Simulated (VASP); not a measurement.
A run of VASP 6.6.1 is set up as follows.

INCAR

```
ALGO = Fast
EDIFF = 1E-7
ENCUT = 520
GGA = PE
ISIF = 2
ISMEAR = 0
ISPIN = 2
LASPH = T
LCHARG = F
LMAXMIX = 4
LORBIT = 11
LREAL = F
LWAVE = F
MAGMOM = 0 0.35 0.35 0.35
NBANDS = 26
NELM = 150
PREC = Accurate
SIGMA = 0.1
```

File KPOINTS:

```
k-points
0
Gamma
  10 10 10
```

File POSCAR:

```
TaO3
1.0
    3.9562494449      0.0000000000      0.0000000000
    0.0000000000      3.9562494449      0.0000000000
    0.0000000000      0.0000000000      3.9562494449
Ta O
1 3
Direct
    0.5000000000      0.5000000000      0.5000000000
    0.0000000000      0.5000000000      0.5000000000
    0.5000000000      0.5000000000      0.0000000000
    0.5000000000      0.0000000000      0.5000000000
```

Potentials or basis: VASP PAW PBE potentials, release 64 (Ta_pv, O).

Command:

```console
$ cat potpaw_PBE.64/Ta_pv/POTCAR potpaw_PBE.64/O/POTCAR > POTCAR
$ mpirun -np 1 vasp_std > vasp.out
```

Question: Estimate the pressure.

Answer: 0.4 GPa.

Question: What does it give for the net moment?

Answer: 0.98 μB per cell.

Spin-orbit coupling is left out, which matters for the levels of Ta.

The PBE single point behind this (4 atoms in its input) took 2.7 min of wall time on one MPI rank of Intel Xeon Platinum 8259CL (Skylake/Cascade Lake). The host was shared with other jobs, which can slow a run.
